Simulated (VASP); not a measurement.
# Lattice vibrations of ZnCu, part 2 of 3

Aim: the phonon dispersion and thermal properties of ZnCu. The start is a cell from a database of measured crystal structures.

VASP 6.6.1; PBEsol; plane waves and PAW (Zn, Cu).

So far. Step 2 (Relax the host): The run ended after 3 ionic steps, 0.016 eV below its first step, once forces and stress met EDIFFG = -0.02. The relaxed cell has a = 2.907 Å (conventional setting).

## 3. Tight relaxation

Force constants are second derivatives, so residual forces and stress must first be far smaller than in an ordinary relaxation. Mesh or cutoff differ from the step before, as the input shows, which can move the cell too.

Contents of INCAR:

```
SYSTEM = ZnCu
PREC = Accurate
ENCUT = 360
EDIFF = 1E-08
NELM = 120
ISMEAR = 1
SIGMA = 0.2
LREAL = .FALSE.
ALGO = Fast
GGA = PS
NBANDS = 17
LASPH = .TRUE.
LORBIT = 11
LWAVE = .FALSE.
LCHARG = .FALSE.
KPAR = 4
IBRION = 1
NSW = 30
ISIF = 3
EDIFFG = -0.002
POTIM = 0.4
```

Contents of POSCAR:

```
ZnCu
1.0
    2.9065787539      0.0000000000      0.0000000000
    0.0000000000      2.9065787539      0.0000000000
    0.0000000000      0.0000000000      2.9065787539
Zn Cu
1 1
Direct
    0.5000000000      0.5000000000      0.5000000000
    0.0000000000      0.0000000000      0.0000000000
```

Contents of KPOINTS:

```
Automatic mesh
0
Gamma
11 11 11
0 0 0
```

The projector-augmented-wave data sets are Zn and Cu (PBE family, release 64).

Started as:

```
> mpirun -np 4 vasp_std
```

Output:

```text
[banner, memory and clock lines left out]
running    4 mpi-ranks, on    1 nodes
 distrk:  each k-point on    1 cores,    4 groups
 distr:  one band on    1 cores,    1 groups

 POSCAR found type information on POSCAR ZnCu
 POSCAR found :  2 types and       2 ions
 [... a notice as in an earlier step ...]

 LDA part: xc-table for (Slater+PW92), standard interpolation
 POSCAR, INCAR and KPOINTS ok, starting setup
 FFT: planning ... GRIDC
 FFT: planning ... GRID_SOFT
 FFT: planning ... GRID
 WAVECAR not read
 entering main loop
       N       E                     dE             d eps       ncg     rms          rms(c)
DAV:   1     0.973483574021E+02    0.97348E+02   -0.90539E+03  2008   0.176E+03
DAV:   2    -0.436403794711E+01   -0.10171E+03   -0.98105E+02  1915   0.273E+02
DAV:   3    -0.742804368204E+01   -0.30640E+01   -0.30493E+01  2251   0.619E+01
DAV:   4    -0.744894231402E+01   -0.20899E-01   -0.20894E-01  2229   0.467E+00
DAV:   5    -0.744921540595E+01   -0.27309E-03   -0.27307E-03  2281   0.559E-01    0.106E+01
RMM:   6    -0.719248128270E+01    0.25673E+00   -0.11227E+01  1904   0.562E+01    0.708E+00
RMM:   7    -0.611519723147E+01    0.10773E+01   -0.29989E+00  1911   0.278E+01    0.262E+00
RMM:   8    -0.611003271581E+01    0.51645E-02   -0.34392E-02  1920   0.295E+00    0.118E+00
RMM:   9    -0.610434577378E+01    0.56869E-02   -0.14591E-02  1912   0.198E+00    0.275E-01
RMM:  10    -0.610343543756E+01    0.91034E-03   -0.73386E-03  1918   0.111E+00    0.879E-02
RMM:  11    -0.610351938688E+01   -0.83949E-04   -0.13930E-03  1999   0.427E-01    0.264E-02
RMM:  12    -0.610354930090E+01   -0.29914E-04   -0.27651E-04  2103   0.149E-01    0.377E-02
RMM:  13    -0.610409015546E+01   -0.54085E-03   -0.10554E-03  2073   0.400E-01    0.182E-01
RMM:  14    -0.610442700245E+01   -0.33685E-03   -0.16736E-04  1919   0.164E-01    0.229E-01
RMM:  15    -0.610354814742E+01    0.87886E-03   -0.21446E-03  2204   0.700E-01    0.994E-03
RMM:  16    -0.610354735833E+01    0.78910E-06   -0.36430E-05  1922   0.727E-02    0.603E-03
RMM:  17    -0.610354652600E+01    0.83233E-06   -0.50011E-06  1920   0.375E-02    0.509E-03
RMM:  18    -0.610354627039E+01    0.25561E-06   -0.95551E-07  1922   0.102E-02    0.232E-03
RMM:  19    -0.610354636612E+01   -0.95733E-07   -0.19273E-07  1757   0.547E-03    0.327E-03
RMM:  20    -0.610354616242E+01    0.20370E-06   -0.25048E-07  1644   0.658E-03    0.706E-04
RMM:  21    -0.610354615363E+01    0.87848E-08   -0.60313E-08  1583   0.201E-03
   1 F= -.61035462E+01 E0= -.61034156E+01  d E =-.610355E+01
 BRION: g(F)=  0.000E+00 g(S)=  0.160E-03
 bond charge predicted
       N       E                     dE             d eps       ncg     rms          rms(c)
DAV:   1    -0.610745098338E+01   -0.39048E-02   -0.45451E-02  2242   0.485E+00    0.482E-01
RMM:   2    -0.610485077452E+01    0.26002E-02   -0.16174E-02  1904   0.210E+00    0.251E-01
RMM:   3    -0.610387186216E+01    0.97891E-03   -0.38911E-03  1918   0.107E+00    0.151E-01
RMM:   4    -0.610364588256E+01    0.22598E-03   -0.20709E-04  1956   0.206E-01    0.495E-02
RMM:   5    -0.610359597943E+01    0.49903E-04   -0.77617E-05  1916   0.138E-01    0.145E-02
RMM:   6    -0.610359274915E+01    0.32303E-05   -0.33737E-05  1915   0.827E-02    0.637E-03
RMM:   7    -0.610359309079E+01   -0.34164E-06   -0.70055E-06  2014   0.330E-02    0.226E-03
RMM:   8    -0.610359328717E+01   -0.19638E-06   -0.17165E-06  2037   0.121E-02    0.238E-03
RMM:   9    -0.610359325948E+01    0.27692E-07   -0.36152E-07  1902   0.872E-03    0.937E-04
RMM:  10    -0.610359329852E+01   -0.39041E-07   -0.15091E-07  1878   0.425E-03    0.751E-04
RMM:  11    -0.610359329960E+01   -0.10732E-08   -0.27411E-08  1380   0.202E-03
   2 F= -.61035933E+01 E0= -.61034577E+01  d E =-.471460E-04
[...]
3 F= -.61035994E+01 E0= -.61034650E+01  d E =-.610004E-05
[...]
4 F= -.61035985E+01 E0= -.61034637E+01  d E =0.922164E-06
 BRION: g(F)=  0.504E-65 g(S)=  0.235E-05 retain N=  1 mean eig= 0.28
 eig:   0.284
 bond charge predicted
       N       E                     dE             d eps       ncg     rms          rms(c)
DAV:   1    -0.610360357843E+01   -0.51088E-05   -0.54305E-05  2006   0.167E-01    0.168E-02
RMM:   2    -0.610360059189E+01    0.29865E-05   -0.19878E-05  1904   0.738E-02    0.882E-03
RMM:   3    -0.610359930635E+01    0.12855E-05   -0.48043E-06  1919   0.375E-02    0.519E-03
RMM:   4    -0.610359907470E+01    0.23165E-06   -0.23582E-07  1888   0.701E-03    0.171E-03
RMM:   5    -0.610359904368E+01    0.31016E-07   -0.90969E-08  1902   0.478E-03    0.504E-04
RMM:   6    -0.610359903593E+01    0.77462E-08   -0.38400E-08  1610   0.278E-03
   5 F= -.61035990E+01 E0= -.61034644E+01  d E =-.558466E-06
 BRION: g(F)=  0.665E-65 g(S)=  0.273E-08 retain N=  1 mean eig= 0.27
 eig:   0.275
 reached required accuracy - stopping structural energy minimisation
```

It took 21 s on 4 MPI ranks of Intel Xeon Platinum 8488C (Sapphire Rapids), shared host; peak memory 0.52 GiB; 79 s of CPU time.

OUTCAR, selected parts (step 3):

```text
  LATTYP: Found a simple cubic cell.
 ALAT       =     2.9065787539

The static configuration has the point symmetry O_h .

 Found     56 irreducible k-points:

   dimension x,y,z NGX =    18 NGY =   18 NGZ =   18
   dimension x,y,z NGXF=    36 NGYF=   36 NGZF=   36

   ENCUT  =  360.0 eV  26.46 Ry    5.14 a.u.   4.50  4.50  4.50*2*pi/ulx,y,z

   NELECT =      23.0000    total number of electrons

 E-fermi :   5.6380

 k-point     1 :       0.0000    0.0000    0.0000
  band No.  band energies     occupation
    ...
      7       2.0459      2.00000
      8       2.0459      2.00000
      9       2.9285      2.00000
     10       2.9285      2.00000
     11       2.9285      2.00000
     12      12.0424      0.00000
     13      12.0424      0.00000
     14      12.0424      0.00000
     15      17.2205      0.00000
     16      17.2205      0.00000
    ...

 k-point     2 :       0.0909    0.0000    0.0000
  band No.  band energies     occupation
    ...
      7       2.0350      2.00000
      8       2.0600      2.00000
      9       2.8746      2.00000
     10       2.8746      2.00000
     11       2.9218      2.00000
     12      10.7110      0.00000
     13      12.2789      0.00000
     14      12.2789      0.00000
     15      17.3007      0.00000
     16      17.8836      0.00000
    ...

  Total        0.0002171      0.0002171      0.0002171      0.0000000     -0.0000000      0.0000000
  in kB        0.0141292      0.0141292      0.0141292      0.0000000     -0.0000000      0.0000000
  external PRESSURE =       0.0141292 kB  Pullay stress =       0.0000000 kB

  energy-cutoff  :      360.00
  volume of cell :       24.62
      direct lattice vectors                 reciprocal lattice vectors
     2.908971243 -0.000000000  0.000000000     0.343764141 -0.000000000 -0.000000000
     0.000000000  2.908971243  0.000000000     0.000000000  0.343764141  0.000000000
     0.000000000 -0.000000000  2.908971243    -0.000000000 -0.000000000  0.343764141

 POSITION                                       TOTAL-FORCE (eV/Angst)
 -----------------------------------------------------------------------------------
      1.45449      1.45449      1.45449        -0.000000     -0.000000      0.000000
      0.00000      0.00000      0.00000         0.000000      0.000000      0.000000
 -----------------------------------------------------------------------------------
    total drift:                                0.000000     -0.000000      0.000000

  FREE ENERGIE OF THE ION-ELECTRON SYSTEM (eV)
  ---------------------------------------------------
  free  energy   TOTEN  =        -6.1035990359 eV

  energy  without entropy=       -6.1031950473  energy(sigma->0) =       -6.10346437

 total charge
# of ion       s       p       d       tot
------------------------------------------
    1        0.591   0.559   9.735  10.885
    2        0.439   0.412   9.174  10.025
--------------------------------------------------
tot          1.030   0.971  18.910  20.911

[... 4 parts as in an earlier step ...]

[... 6 further parts left out ...]
```

Little changed from the start: no atom moved by 0.005 Å and no cell edge by 0.1 %.

Numbers from this step:

* electronic steps: 53
* free energy (TOTEN): -6.104 eV
* energy at zero smearing: -6.103 eV
* Fermi energy: 5.638 eV
* pressure: 0.001413 GPa

The run ended after 5 ionic steps, 0.000 eV below its first step, once forces and stress met EDIFFG = -0.002.

## 4. Force constants in the supercell

System of this step: ZnCu. The cell holds 54 atoms: 27 Zn and 27 Cu. Its edges and angles: a = 8.727 Å, b = 8.727 Å, c = 8.727 Å, α = 90.0°, β = 90.0°, γ = 90.0°. It derives from ZnCu.

Each independent atom is moved by 0.015 Å both ways; the forces give the force constants out to half the supercell.

Contents of INCAR:

```
SYSTEM = ZnCu
PREC = Accurate
ENCUT = 360
EDIFF = 1E-07
NELM = 120
ISMEAR = 1
SIGMA = 0.2
LREAL = Auto
ALGO = Fast
GGA = PS
NBANDS = 360
LASPH = .TRUE.
LWAVE = .FALSE.
LCHARG = .FALSE.
KPAR = 4
IBRION = 6
NSW = 1
NFREE = 2
POTIM = 0.015
ISIF = 0
ADDGRID = .TRUE.
```

Contents of POSCAR:

```
ZnCu
1.0
    8.7269137293      0.0000000000      0.0000000000
    0.0000000000      8.7269137293      0.0000000000
    0.0000000000      0.0000000000      8.7269137293
Zn Cu
27 27
Direct
    0.1666666667      0.1666666667      0.1666666667
    0.1666666667      0.1666666667      0.5000000000
    0.1666666667      0.1666666667      0.8333333333
    0.1666666667      0.5000000000      0.1666666667
    0.1666666667      0.5000000000      0.5000000000
    0.1666666667      0.5000000000      0.8333333333
    0.1666666667      0.8333333333      0.1666666667
    0.1666666667      0.8333333333      0.5000000000
    0.1666666667      0.8333333333      0.8333333333
    0.5000000000      0.1666666667      0.1666666667
    0.5000000000      0.1666666667      0.5000000000
    0.5000000000      0.1666666667      0.8333333333
    0.5000000000      0.5000000000      0.1666666667
    0.5000000000      0.5000000000      0.5000000000
    0.5000000000      0.5000000000      0.8333333333
    0.5000000000      0.8333333333      0.1666666667
    0.5000000000      0.8333333333      0.5000000000
    0.5000000000      0.8333333333      0.8333333333
    0.8333333333      0.1666666667      0.1666666667
    0.8333333333      0.1666666667      0.5000000000
    0.8333333333      0.1666666667      0.8333333333
    0.8333333333      0.5000000000      0.1666666667
    0.8333333333      0.5000000000      0.5000000000
    0.8333333333      0.5000000000      0.8333333333
    0.8333333333      0.8333333333      0.1666666667
    0.8333333333      0.8333333333      0.5000000000
    0.8333333333      0.8333333333      0.8333333333
    0.0000000000      0.0000000000      0.0000000000
    0.0000000000      0.0000000000      0.3333333333
    0.0000000000      0.0000000000      0.6666666667
    0.0000000000      0.3333333333      0.0000000000
    0.0000000000      0.3333333333      0.3333333333
    0.0000000000      0.3333333333      0.6666666667
    0.0000000000      0.6666666667      0.0000000000
    0.0000000000      0.6666666667      0.3333333333
    0.0000000000      0.6666666667      0.6666666667
    0.3333333333      0.0000000000      0.0000000000
    0.3333333333      0.0000000000      0.3333333333
    0.3333333333      0.0000000000      0.6666666667
    0.3333333333      0.3333333333      0.0000000000
    0.3333333333      0.3333333333      0.3333333333
    0.3333333333      0.3333333333      0.6666666667
    0.3333333333      0.6666666667      0.0000000000
    0.3333333333      0.6666666667      0.3333333333
    0.3333333333      0.6666666667      0.6666666667
    0.6666666667      0.0000000000      0.0000000000
    0.6666666667      0.0000000000      0.3333333333
    0.6666666667      0.0000000000      0.6666666667
    0.6666666667      0.3333333333      0.0000000000
    0.6666666667      0.3333333333      0.3333333333
    0.6666666667      0.3333333333      0.6666666667
    0.6666666667      0.6666666667      0.0000000000
    0.6666666667      0.6666666667      0.3333333333
    0.6666666667      0.6666666667      0.6666666667
```

Contents of KPOINTS:

```
Automatic mesh
0
Gamma
4 4 4
0 0 0
```

Started as:

```
> mpirun -np 4 vasp_std
```

Output:

```text
[banner, memory and clock lines left out]
running    4 mpi-ranks, on    1 nodes
 distrk:  each k-point on    1 cores,    4 groups
 distr:  one band on    1 cores,    1 groups

 POSCAR found type information on POSCAR ZnCu
 POSCAR found :  2 types and      54 ions
 [... a notice as in an earlier step ...]

 LDA part: xc-table for (Slater+PW92), standard interpolation
 POSCAR, INCAR and KPOINTS ok, starting setup
 FFT: planning ... GRIDC
 FFT: planning ... GRID_SOFT
 FFT: planning ... GRID
 WAVECAR not read
 entering main loop
       N       E                     dE             d eps       ncg     rms          rms(c)
DAV:   1     0.587181530898E+04    0.58718E+04   -0.19974E+05  7200   0.231E+03
DAV:   2     0.970024591739E+03   -0.49018E+04   -0.47589E+04  7200   0.600E+02
DAV:   3    -0.126211590259E+03   -0.10962E+04   -0.10405E+04  7200   0.271E+02
DAV:   4    -0.199128303304E+03   -0.72917E+02   -0.70735E+02  8384   0.892E+01
DAV:   5    -0.200840127955E+03   -0.17118E+01   -0.16988E+01  9128   0.141E+01    0.550E+01
RMM:   6    -0.191738010183E+03    0.91021E+01   -0.50826E+02  7200   0.904E+01    0.349E+01
RMM:   7    -0.164605324152E+03    0.27133E+02   -0.15067E+02  7210   0.477E+01    0.123E+01
RMM:   8    -0.164641603117E+03   -0.36279E-01   -0.28241E+00  7445   0.502E+00    0.651E+00
RMM:   9    -0.164543924631E+03    0.97678E-01   -0.11226E+00  7282   0.283E+00    0.103E+00
RMM:  10    -0.164539931868E+03    0.39928E-02   -0.26049E-01  7401   0.138E+00    0.457E-01
RMM:  11    -0.164543225837E+03   -0.32940E-02   -0.42400E-02  7769   0.500E-01    0.382E-01
RMM:  12    -0.164541814149E+03    0.14117E-02   -0.11807E-02  7490   0.335E-01    0.168E-01
RMM:  13    -0.164542551342E+03   -0.73719E-03   -0.93944E-03  7206   0.306E-01    0.180E-01
RMM:  14    -0.164541781627E+03    0.76972E-03   -0.20729E-03  7237   0.174E-01    0.668E-02
RMM:  15    -0.164541798704E+03   -0.17077E-04   -0.59043E-04  7572   0.601E-02    0.301E-02
RMM:  16    -0.164541804263E+03   -0.55587E-05   -0.92575E-05  8929   0.220E-02    0.281E-02
RMM:  17    -0.164541801618E+03    0.26442E-05   -0.13389E-05  7956   0.914E-03    0.224E-02
RMM:  18    -0.164541795653E+03    0.59653E-05   -0.44289E-06  7591   0.607E-03    0.776E-03
RMM:  19    -0.164541795408E+03    0.24510E-06   -0.15099E-06  6814   0.349E-03    0.884E-03
RMM:  20    -0.164541793713E+03    0.16953E-05   -0.25043E-06  6931   0.465E-03    0.421E-03
RMM:  21    -0.164541793347E+03    0.36595E-06   -0.74922E-07  5767   0.232E-03    0.235E-03
RMM:  22    -0.164541793249E+03    0.97323E-07   -0.20529E-07  4610   0.115E-03
   1 F= -.16454179E+03 E0= -.16454948E+03  d E =0.230584E-01
 Found     2 degrees of freedom:
 Finite differences POTIM= 0.01500 DOF=   2
 bond charge predicted
       N       E                     dE             d eps       ncg     rms          rms(c)
DAV:   1    -0.164540220350E+03    0.15730E-02   -0.11123E+00 13384   0.172E+00    0.442E-02
RMM:   2    -0.164540786464E+03   -0.56611E-03   -0.58633E-03 13244   0.264E-01    0.240E-02
RMM:   3    -0.164541057725E+03   -0.27126E-03   -0.25171E-03 13095   0.102E-01    0.273E-02
RMM:   4    -0.164541065360E+03   -0.76344E-05   -0.18763E-04 14040   0.455E-02    0.136E-02
RMM:   5    -0.164541067134E+03   -0.17743E-05   -0.63911E-05 13791   0.192E-02    0.120E-02
RMM:   6    -0.164541064272E+03    0.28616E-05   -0.14826E-05 13804   0.105E-02    0.231E-03
RMM:   7    -0.164541064591E+03   -0.31806E-06   -0.40720E-06 13447   0.546E-03    0.193E-03
RMM:   8    -0.164541064491E+03    0.99870E-07   -0.77568E-07 10395   0.251E-03
   2 F= -.16454106E+03 E0= -.16454875E+03  d E =0.230560E-01
[...]
3 F= -.16454106E+03 E0= -.16454875E+03  d E =0.230561E-01
[...]
4 F= -.16454117E+03 E0= -.16454886E+03  d E =0.230568E-01
 Finite differences progress:
  Degree of freedom:   2/  2
  Displacement:        1/  2
  Total:               3/  4
 bond charge predicted
       N       E                     dE             d eps       ncg     rms          rms(c)
DAV:   1    -0.164536963880E+03    0.42056E-02   -0.39817E+00 13360   0.277E+00    0.181E-01
RMM:   2    -0.164540298671E+03   -0.33348E-02   -0.39022E-02 13074   0.630E-01    0.199E-01
RMM:   3    -0.164541418573E+03   -0.11199E-02   -0.17614E-02 15112   0.292E-01    0.113E-01
RMM:   4    -0.164541302402E+03    0.11617E-03   -0.15592E-03 14737   0.899E-02    0.769E-02
RMM:   5    -0.164541191618E+03    0.11078E-03   -0.48810E-04 14530   0.641E-02    0.454E-02
RMM:   6    -0.164541168655E+03    0.22963E-04   -0.18511E-04 14155   0.432E-02    0.128E-02
RMM:   7    -0.164541169870E+03   -0.12154E-05   -0.49902E-05 15103   0.156E-02    0.611E-03
RMM:   8    -0.164541169501E+03    0.36891E-06   -0.51215E-06 12839   0.534E-03    0.371E-03
RMM:   9    -0.164541169709E+03   -0.20748E-06   -0.41493E-06 12485   0.478E-03    0.342E-03
RMM:  10    -0.164541169417E+03    0.29178E-06   -0.81021E-07 10128   0.336E-03    0.546E-04
RMM:  11    -0.164541169436E+03   -0.19165E-07   -0.23596E-07  8182   0.105E-03
   5 F= -.16454117E+03 E0= -.16454886E+03  d E =0.230568E-01
 Finite differences progress:
  Degree of freedom:   2/  2
  Displacement:        2/  2
  Total:               4/  4
```

Elapsed: 1.6 h, on 4 MPI ranks; peak memory 11 GiB; 6.3 h of CPU time.

(Continued in part 3 of 3.)

[Lines on the potential files, build, host, timing and source positions are cut from VASP's logs without a mark.]

[Logs are printed without paths, hosts, clocks, repeated set-up lines and the standing remarks that a program may print on its own settings, such as how far it seeks lower states.]

[Hosts, paths, dates, database ids (printed as entryN), source tags and the programs' standing remarks are cut or masked in the printed files.]

[Runs that stopped without an error message from VASP are left out.]
